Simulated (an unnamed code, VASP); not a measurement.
Given: the input of a run of VASP 6.6.1 on BPd4.

INCAR

```
PREC     = Accurate       # precision mode
ENCUT    = 520            # plane-wave cutoff, eV
EDIFF    = 1E-7           # SCF threshold, eV
ISMEAR   = -1             # smearing method
SIGMA    = 0.05           # smearing width, eV
LREAL    = F              # projectors in reciprocal space
LASPH    = T              # aspherical terms in the spheres
NELM     = 100            # most SCF steps
ALGO     = Normal         # electronic algorithm
ISIF     = 2              # what is computed and relaxed
LWAVE    = F              # write WAVECAR
LCHARG   = T              # write CHGCAR
GGA      = PS             # functional
LVHAR    = T            
NBANDS   = 30             # bands
KPAR     = 2
```

The input KPOINTS:

```
regular mesh
0
Gamma
  9 6 5
```

POSCAR

```
BPd4
1.0
    2.8920299704      0.0000000000      0.0000000000
    0.0000000000      4.3650077954      0.0000000000
    0.0000000000      0.0000000000      5.8563150000
Pd B
4 1
Direct
    0.4997860000     -0.0013280000      0.1979700000
    0.0072420000     -0.0162850000      0.6056660000
    0.0008850000      0.5186000000      0.3229410000
    0.5020220000      0.5034260000      0.8645260000
    0.4972590000     -0.0053940000      0.8653290000
```

Potentials or basis: VASP PAW PBE potentials, release 64 (Pd, B).

Command:

```console
$ cat potpaw_PBE.64/Pd/POTCAR potpaw_PBE.64/B/POTCAR > POTCAR
$ mpirun -np 2 vasp_std > vasp.out
```

**Question.** Set up the same calculation for the unnamed code. Potentials there: unnamed-code PAW.

**Answer.** As run (the cutoff follows the program's own potentials):

Contents of input.yaml:

```yaml
crystal:
  lattice:
    - [2.8920299704, 0.0, 0.0]
    - [0.0, 4.3650077954, 0.0]
    - [0.0, 0.0, 5.856315]
  atoms:
    - { symbol: Pd, position: [0.499786, -0.001328, 0.19797] }
    - { symbol: Pd, position: [0.007242, -0.016285, 0.605666] }
    - { symbol: Pd, position: [0.000885, 0.5186, 0.322941] }
    - { symbol: Pd, position: [0.502022, 0.503426, 0.864526] }
    - { symbol: B, position: [0.497259, -0.005394, 0.865329] }
hamiltonian:
  xc: pbesol
  pseudopotentials: { kind: paw }
kpoints:
  mp_grid: { grid: [9, 6, 5] }
scf:
  occupations: { method: fermi_dirac, width: 0.05 }
output:
  forces: true
  stress: true
  eigenvalues: true
```

Potentials or basis: unnamed-code PAW.

Run with:

```bash
$ dft run input.yaml --threads 1 --pin off --max-ram 3584MiB --backend cpu --events-out ev --progress --plain --runs-dir out
```

Both were run:

|  | VASP | unnamed code | unnamed code less VASP |
| --- | --- | --- | --- |
| gap on the k mesh at the Fermi level (eV) | none | none | - |
| pressure (GPa) | -8.5 | -8.5 | -0.02 |
| largest component of the traceless stress (GPa) | 1.79 | 1.68 | -0.108 |
| rms of the force components (eV/Å) | 0.534 | 0.543 | +0.0092 |

Atom by atom the forces differ by 0.026 eV/Å (rms over components). A gap of «none» marks a metal or a gap that the smearing closes. With one functional, cell and mesh, what is left measures potentials, basis and numerics. The two sets of potentials don't hold the same shells in valence.

Caveats: the PAW data sets were made with another functional, which shifts forces and pressure a little (VASP); the PAW data sets come from PBE, with cores solved anew for the run's functional, which leaves a small shift of forces and pressure (unnamed code).

Time and hardware:

|  | VASP | unnamed code |
| --- | --- | --- |
| wall time | not given | 19 s |
| run on | 2 cores (one MPI rank each) | 1 thread |
| processor | Intel Xeon 6975P-C (Granite Rapids) | Intel Xeon at 2.3 GHz |
| launch command | `mpirun -np 2 vasp_std > vasp.out` | `dft run input.yaml --threads 1 --pin off --max-ram 3584MiB --backend cpu --events-out ev --progress --plain --runs-dir out` |

Each run was timed once on a shared host, so it is rough. A run may also have computed things that aren't shown. The unnamed code was a development build. These times show the scale of the cost.
